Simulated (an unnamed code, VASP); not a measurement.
## MoSe2 in two plane-wave programs

Aim: how closely do two programs agree when they are given the same cell, functional and k mesh? The cell is taken from a series of VASP runs on this material, whose earlier steps may have relaxed, scaled or displaced it; both programs get it as it stands.

Method: plane waves, with VASP 6.6.1 beside it; band structure at HSE06, in the unnamed code.

## 1. Set-up

Symmetry: P6_3/mmc, No. 194, hexagonal system. The conventional cell has a = 3.265 Å, b = 3.265 Å, c = 13.769 Å, α = 90.00°, β = 90.00°, γ = 120.00°. Mo has 6 Se at 2.51 Å nearest. Nearest to Se lie 3 Mo at 2.51 Å. Farther neighbours and most contacts between anions are not listed.

## 2. The unnamed code: band structure, HSE06

The unnamed code runs on its default PAW (the set named soft_2) files.

The same path points are solved in both programs, so levels can be compared one by one.

input.yaml

```yaml
crystal:
  lattice:
    - [3.2649915246, 0.0, 0.0]
    - [-1.6324957624, 2.8275656034, 0.0]
    - [0.0, 0.0, 13.7693062551]
  atoms:
    - { symbol: Mo, position: [0.3333333333, 0.6666666667, 0.25] }
    - { symbol: Mo, position: [0.6666666667, 0.3333333333, 0.75] }
    - { symbol: Se, position: [0.3333333333, 0.6666666667, 0.6292567208] }
    - { symbol: Se, position: [0.6666666667, 0.3333333333, 0.1292567208] }
    - { symbol: Se, position: [0.3333333333, 0.6666666667, 0.8707432792] }
    - { symbol: Se, position: [0.6666666667, 0.3333333333, 0.3707432792] }
hamiltonian:
  xc: { exchange: pbe, correlation: pbe, exx: { coeff: 0.25, omega: 0.2 } }
  pseudopotentials: { kind: paw }
kpoints:
  mp_grid: { grid: [5, 5, 1] }
  band_path:
    path:
      - [0.0, 0.0, 0.0]
      - [0.4, 0.0, 0.0]
      - [0.4, 0.2, 0.0]
      - [0.2, 0.2, 0.0]
      - [0.0, 0.0, 0.1]
      - [0.0, 0.0, 0.5]
      - [0.4, 0.0, 0.5]
      - [0.4, 0.2, 0.5]
      - [0.2, 0.2, 0.5]
      - [0.5, 0.0, 0.4]
      - [0.33333, 0.33333, 0.0]
      - [0.33333, 0.33333, 0.5]
    npoints: 1
scf:
  occupations: { method: gaussian, width: 0.05 }
  n_extra_bands: 9
output:
  forces: true
  stress: true
  eigenvalues: true
  write_density: true
  write_potential: true
  elf: true
  volumetric_format: npy
```

Launch:

```
$ dft run input.yaml --threads 4 --pin off --max-ram 9216MiB --backend cpu --events-out ev --progress --plain --runs-dir out
```

Numbers of over 12 decimals in the logs are rounded to 6 here.

Output:

```text
Warning: output.stress: scf.convergence.dr2_threshold = 1e-7 eV (the SCF's general default) is looser than the 6e-10 eV advised for a printed stress (1e-10 eV for each atom of the cell: 6). What an SCF threshold leaves in a stress goes as its square root, and in the free energy as the threshold itself, and one threshold admits the most on a small cell: [figures from the program's tests cut] Set scf.convergence.dr2_threshold to 6e-10 eV or tighter. The threshold is an SCF's pass mark: one that does not reach it within its budget of iterations ends unconverged, or closes short of it on a stop that the run arms, and scf.convergence.dr2_threshold's page says what that costs each kind of run
Warning: output.stress: scf.exx.energy_threshold = 1e-6 eV is looser than the 6e-8 eV advised for a stress under a hybrid functional (1e-8 eV for each atom of the cell: 6). Every SCF of the exchange loop can meet its threshold on dr2 while the loop round them stops early: no threshold on dr2 bounds what that leaves in the stress. Set scf.exx.energy_threshold to 6e-8 eV or tighter. The threshold is the loop's pass mark: a loop that does not reach it within its budget of cycles ends unconverged, and scf.exx.energy_threshold's page has the law
scf.n_extra_bands = 9 over 46 filled bands (N_el = 92.0): the run solves 55 bands
Engine: dft, x86_64-unknown-linux-gnu
Pseudopotentials: kind: paw
Pseudopotential: Mo, paw, valence charge 14, recommended cutoff 420 eV (normal), Mo.paw
Pseudopotential: Se, paw, valence charge 16, recommended cutoff 420 eV (normal), Se.paw
Functional definition: unnamed
  parameter a_1 = 0.25
  parameter omega_1 = 0.2/angstrom
  exchange = pbe_x + (-a_1)*pbe_x_sr(omega_1) + a_1*exact_x_sr(omega_1)
  correlation = pbe_c
Crystal: 6 atoms, lattice volume = 127.118 Å³
Basis set: ecut = 420 eV, 2519 PW (Γ), exchange–correlation on 48×48×192 points (8 copies of the dense FFT grid, shifted against one another)
Bands: 55, of which v1, the nominal top of the filled ones, is band 46 counted from 1 (45 counted from 0)
Symmetry: 24 space group operations
Space group: P63/mmc (ITA 194), of the structure as read, at distance tolerance 5.0e-5 Å
k-points: 5 of 25
Non-local potential: Mo, projectors of the file, l = 0: 3, l = 1: 2, l = 2: 2, l = 3: 1
Non-local potential: Se, projectors of the file, l = 0: 2, l = 1: 2, l = 2: 3, l = 3: 1
PAW form: soft (Blöchl's): semilocal exchange-correlation on the pseudo side does not see the compensation charge
PAW frozen core: Mo, regenerated for the run's functional, and the local potential with it (the file was generated under x = pbe(κ = 0.804, μ = 0.219515), c = pbe(β = 0.066725))
PAW frozen core: Se, regenerated for the run's functional, and the local potential with it (the file was generated under x = pbe(κ = 0.804, μ = 0.219515), c = pbe(β = 0.066725))
PAW one-centre angular grid: Mo, 590 points (default); XC on 64 Gauss nodes
PAW one-centre angular grid: Se, 590 points (default); XC on 64 Gauss nodes
Initial density: superposition of atomic densities (neutral atoms: chi_scale 0, normalization atom), corrected by the library's trained network
Initial wavefunctions: pseudopotential atomic-orbital guess
Functional: x = pbe(κ = 0.804, μ = 0.219515), c = pbe(β = 0.066725), warm-up for x = pbe(κ = 0.804, μ = 0.219515) + 0.25 (exact − pbe) at short range (hse, ω = 0.2 Å⁻¹), c = pbe(β = 0.066725)
SCF iter   1: F=—  HF=-31792.347842 eV  |F-HF|=—  |Δ(HF+E_count)|=         —  Δρ=5.04e-3  dr2=1.13e-2  ethr=1.77e-3  ⟨swp⟩=6.4  Hψ=1042  notcnv=0
preconditioner: auto → none  [insulator: Δε(μ)=1.200 eV  Ē_g=8.288 eV  σ=0.050 eV  W_gap=1.00  n_scr=40 (ndim 8)  ℏωp=19.8 eV  f_vac=0.121  D(μ)=0.00/eV (n_scr^D=0)]
SCF iter   2: F=—  HF=-31792.357358 eV  |F-HF|=—  |Δ(HF+E_count)|=   9.52e-3  Δρ=2.75e-3  dr2=6.86e-3  ethr=1.22e-5  ⟨swp⟩=3.6  Hψ=653  notcnv=0
SCF iter   3: F=—  HF=-31792.363456 eV  |F-HF|=—  |Δ(HF+E_count)|=   6.10e-3  Δρ=2.98e-3  dr2=3.24e-2  ethr=7.45e-6  ⟨swp⟩=4.0  Hψ=700  notcnv=0  recentre
iter 4 solved again at ethr=4.25e-7 eV; its pass at ethr=7.45e-6 eV (dr2=3.91e-4 eV) is discarded
SCF iter   4: F=—  HF=-31792.360195 eV  |F-HF|=—  |Δ(HF+E_count)|=   3.26e-3  Δρ=8.16e-4  dr2=3.97e-4  ethr=4.25e-7  ⟨swp⟩=3.2  Hψ=1172  notcnv=0
SCF iter   5: F=-31792.360569 eV  HF=-31792.360567 eV  |F-HF|=1.71e-6  |Δ(HF+E_count)|=   3.72e-4  Δρ=8.70e-5  dr2=5.81e-6  ethr=4.25e-7  ⟨swp⟩=3.0  Hψ=577  notcnv=0
SCF 1 stopped early in 5 iterations: F = -31792.360569 eV  dr2 = 5.81e-6
  greatest PAW one-centre occupation: 1.000 electrons in one spin orbital (limit 2), on the Se atom at site 4 (counted from 0), in its partial waves of l = 2
Initial density: handed on by an earlier stage of this run
Initial wavefunctions: those handed on with the density
Functional: x = pbe(κ = 0.804, μ = 0.219515) + 0.25 (exact − pbe) at short range (hse, ω = 0.2 Å⁻¹), c = pbe(β = 0.066725)
[...]
SCF iter   7: F=-31802.328718 eV  HF=-31802.328719 eV  |F-HF|=1.05e-6  |Δ(HF+E_count)|=   2.18e-4  Δρ=3.18e-5  dr2=2.53e-6  ethr=6.31e-8  ⟨swp⟩=4.0  Hψ=645  notcnv=0
SCF 2 stopped early in 7 iterations: F = -31802.328718 eV  dr2 = 2.53e-6
  Residual-converged pass: ⟨swp⟩=3.6  Hψ=934  notcnv=0  max |occ|·‖R‖ = 6.6e-6 eV (tolerance 6.7e-6 eV)  dr2=2.48e-6  dr2_onsite=7.33e-8  max |Δocc| = 5.4e-140
  greatest PAW one-centre occupation: 1.000 electrons in one spin orbital (limit 2), on the Se atom at site 5 (counted from 0), in its partial waves of l = 2
hybrid outer 1: dexx = +2.320e-2 eV, tail = 2.14e-4 eV
Exchange kernel: α = 0.2500, screened, ω = 0.2000 Å⁻¹, Wigner–Seitz truncation, v(0) = 1102.5788 eV·Å³, q-mesh 5×5×1, nearest image of the exchange supercell L = 13.77 Å, pair-density grid 15×15×60, without the augmentation charges, whose exchange is taken in its separable form by FFT convolution over the k-point mesh (sized by the pseudopotential files, 20×20×96 at the most), smooth part of the exact exchange by density-matrix convolution
Frozen-core exchange: fock
SCF iter   1: F=—  HF=-31802.329310 eV  |F-HF|=—  |Δ(HF+E_count)|=         —  Δρ=5.60e-5  dr2=2.57e-6  ethr=1.16e-6  ⟨swp⟩=4.2  Hψ=571  notcnv=0
preconditioner: auto → none  [insulator: Δε(μ)=1.756 eV  Ē_g=9.598 eV  σ=0.050 eV  W_gap=1.00  n_scr=40 (ndim 8)  ℏωp=19.8 eV  f_vac=0.125  D(μ)=0.00/eV (n_scr^D=0)]
SCF iter   2: F=—  HF=-31802.329313 eV  |F-HF|=—  |Δ(HF+E_count)|=   3.31e-6  Δρ=2.80e-5  dr2=6.15e-7  ethr=2.61e-9  ⟨swp⟩=4.0  Hψ=870  notcnv=0
SCF iter   3: F=—  HF=-31802.329313 eV  |F-HF|=—  |Δ(HF+E_count)|=   1.60e-7  Δρ=8.89e-6  dr2=1.90e-7  ethr=4.86e-10  ⟨swp⟩=3.0  Hψ=657  notcnv=0
SCF iter   4: F=—  HF=-31802.329314 eV  |F-HF|=—  |Δ(HF+E_count)|=   9.81e-7  Δρ=4.88e-6  dr2=2.93e-8  ethr=3.40e-11  ⟨swp⟩=4.2  Hψ=968  notcnv=0
SCF iter   5: F=—  HF=-31802.329314 eV  |F-HF|=—  |Δ(HF+E_count)|=   9.17e-9  Δρ=1.10e-6  dr2=2.44e-9  ethr=2.42e-11  ⟨swp⟩=3.0  Hψ=559  notcnv=0
SCF iter   6: F=-31802.329314 eV  HF=-31802.329314 eV  |F-HF|=3.42e-10  |Δ(HF+E_count)|=   1.70e-8  Δρ=7.57e-7  dr2=6.51e-10  ethr=1.71e-12 (applied; sched 1.00e-12)  ⟨swp⟩=4.0  Hψ=708  notcnv=0
SCF 3 converged in 6 iterations: F = -31802.329314 eV  dr2 = 6.51e-10
  Residual-converged pass: ⟨swp⟩=2.4  Hψ=667  notcnv=0  max |occ|·‖R‖ = 7.6e-7 eV (tolerance 7.7e-7 eV)  dr2=6.48e-10  dr2_onsite=1.69e-10  max |Δocc| = 2.5e-144
hybrid outer 2: dexx = +1.509e-6 eV, tail = 7.19e-8 eV, Δε = 1.38e-3 eV (about 5.06e-5 eV left of the loop's levels), ΔF = 1.02e-2 eV/Å (tail 1.76e-3)
Exchange kernel: α = 0.2500, screened, ω = 0.2000 Å⁻¹, Wigner–Seitz truncation, v(0) = 1102.5788 eV·Å³, q-mesh 5×5×1, nearest image of the exchange supercell L = 13.77 Å, pair-density grid 15×15×60, without the augmentation charges, whose exchange is taken in its separable form by FFT convolution over the k-point mesh (sized by the pseudopotential files, 20×20×96 at the most), smooth part of the exact exchange by density-matrix convolution
Frozen-core exchange: fock
SCF iter   1: F=—  HF=-31802.329315 eV  |F-HF|=—  |Δ(HF+E_count)|=         —  Δρ=2.42e-6  dr2=3.11e-9  ethr=3.91e-10  ⟨swp⟩=8.2  Hψ=644  notcnv=0
preconditioner: auto → none  [insulator: Δε(μ)=1.756 eV  Ē_g=9.599 eV  σ=0.050 eV  W_gap=1.00  n_scr=40 (ndim 8)  ℏωp=19.8 eV  f_vac=0.125  D(μ)=0.00/eV (n_scr^D=0)]
SCF iter   2: F=-31802.329315 eV  HF=-31802.329315 eV  |F-HF|=1.96e-10  |Δ(HF+E_count)|=  5.31e-10  Δρ=7.05e-7  dr2=4.36e-10  ethr=3.21e-12  ⟨swp⟩=4.0  Hψ=808  notcnv=0
SCF 4 converged in 2 iterations: F = -31802.329315 eV  dr2 = 4.36e-10
  Residual-converged pass: ⟨swp⟩=3.0  Hψ=429  notcnv=0  max |occ|·‖R‖ = 1.3e-6 eV (tolerance 1.3e-6 eV)  dr2=4.38e-10  dr2_onsite=2.42e-10  max |Δocc| = 8.2e-146
hybrid outer 3: dexx = +1.241e-9 eV, tail = 1.38e-9 eV, Δε = 7.30e-5 eV (about 1.65e-5 eV left of the loop's levels), ΔF = 3.37e-5 eV/Å (tail 1.71e-4)
NSCF: frozen V_eff on 12 k-points
hybrid SCF converged: 3 outer / 15 inner (+5 warm-up), last move |dexx| = 1.24e-9 eV, tail = 1.38e-9 eV
Stability not checked: this state was not tested for a lower state beside it, because the functional holds exact exchange (a hybrid, or Hartree-Fock), whose exchange loop this test does not read (fock_operator; see scf.lower_state_search)
Free energy (F): -31802.329315 eV
Frozen-core exchange: fock
Harris-Foulkes:  -31802.329315 eV  (|F-HF|=1.96e-10)
Internal energy: -31802.329315 eV  (E = F + TS)
E sigma→0 (E₀):  -31802.329315 eV
Fermi energy:    11.811920 eV
--- Per-component energies (eV) ---
  E_band       = -1965.540248
  E_kinetic    = 1355.438676
  E_local      = -13062.607368  (includes V_loc(G=0)·N_el)
  E_nonlocal   = -2101.756581
  E_hartree    = 6178.396053
  E_xc         = -630.054129
  E_vxc        = -680.389474  (∫ρ·V_xc dr)
  E_exx        = -358.479534  (= α·E_x^exact, valence–valence)
  E_paw        = -13846.890829  (= ΣΔE_a)
  E_vpaw       = 883.942948  (= ΣTr[D̂ρ^β])
  E_aug_tail   = -0.002316  (compensation charges beyond the density's cutoff)
  E_ewald      = -9331.210127
  E_core_change = -5.163159  (= ΣΔE_core)
  E_smearing   = -0.000000  (= −TS)
  E_closure    = -0.000000  (closes the sum)
  Σ components = -31802.329315   (vs F -31802.329315, Δ=0.00e0)
--- Forces (eV/Å), atoms counted from 1 ---
  atom   1  Mo    -0.00000000     0.00000000     0.00000000
  atom   2  Mo    -0.00000000    -0.00000000     0.00000000
  atom   3  Se     0.00000000     0.00000000     0.15382332
  atom   4  Se     0.00000000    -0.00000000     0.15382332
  atom   5  Se    -0.00000000     0.00000000    -0.15382332
  atom   6  Se    -0.00000000    -0.00000000    -0.15382332
  max |Σ_I F_I| component: 2.08e-17 eV/Å
--- Stress (GPa, compression-positive) ---
        0.932399       0.000000       0.000000
        0.000000       0.932399       0.000000
        0.000000       0.000000      -0.466377
  P = ⅓ Tr σ = 0.4661 GPa (4.661 kbar)
--- Band table (eV; the first three rows and the last of 5) ---
  k-point 0: bands = [... 42 lower, 9.5759, 9.5858, 10.0146, 10.9354, 14.5039, 14.5039, 14.5355, 14.5355, ... 5 higher]
  k-point 1: bands = [... 42 lower, 9.2095, 9.8419, 9.9270, 10.2134, 13.1746, 13.7916, 13.8506, 13.9734, ... 5 higher]
  k-point 2: bands = [... 42 lower, 9.6170, 9.7890, 9.8834, 9.9728, 13.4322, 13.4701, 13.4868, 13.8970, ... 5 higher]
  k-point 4: bands = [... 42 lower, 8.3787, 8.6257, 10.5288, 10.6492, 13.1908, 13.2803, 14.1585, 14.3268, ... 5 higher]
```

It took 78 s on 4 threads of Intel Xeon Platinum 8259CL at 2.50GHz (Skylake/Cascade Lake), shared host; peak memory 1.2 GiB; 4.4 min of CPU time.

Reading the cycles: dr2 is the Hartree energy of the density residual (eV), the measure of convergence; HF is the Harris–Foulkes estimate of the energy, which meets the free energy F at convergence.

[end of part 1 of 2]

[Lines on the potential files, build, host, timing and source positions are cut from VASP's logs without a mark.]

[Logs are printed without paths, hosts, clocks, repeated set-up lines and the standing remarks that a program may print on its own settings, such as how far it seeks lower states.]

[Hosts, paths, dates, database ids (printed as entryN), source tags and the programs' standing remarks are cut or masked in the printed files.]
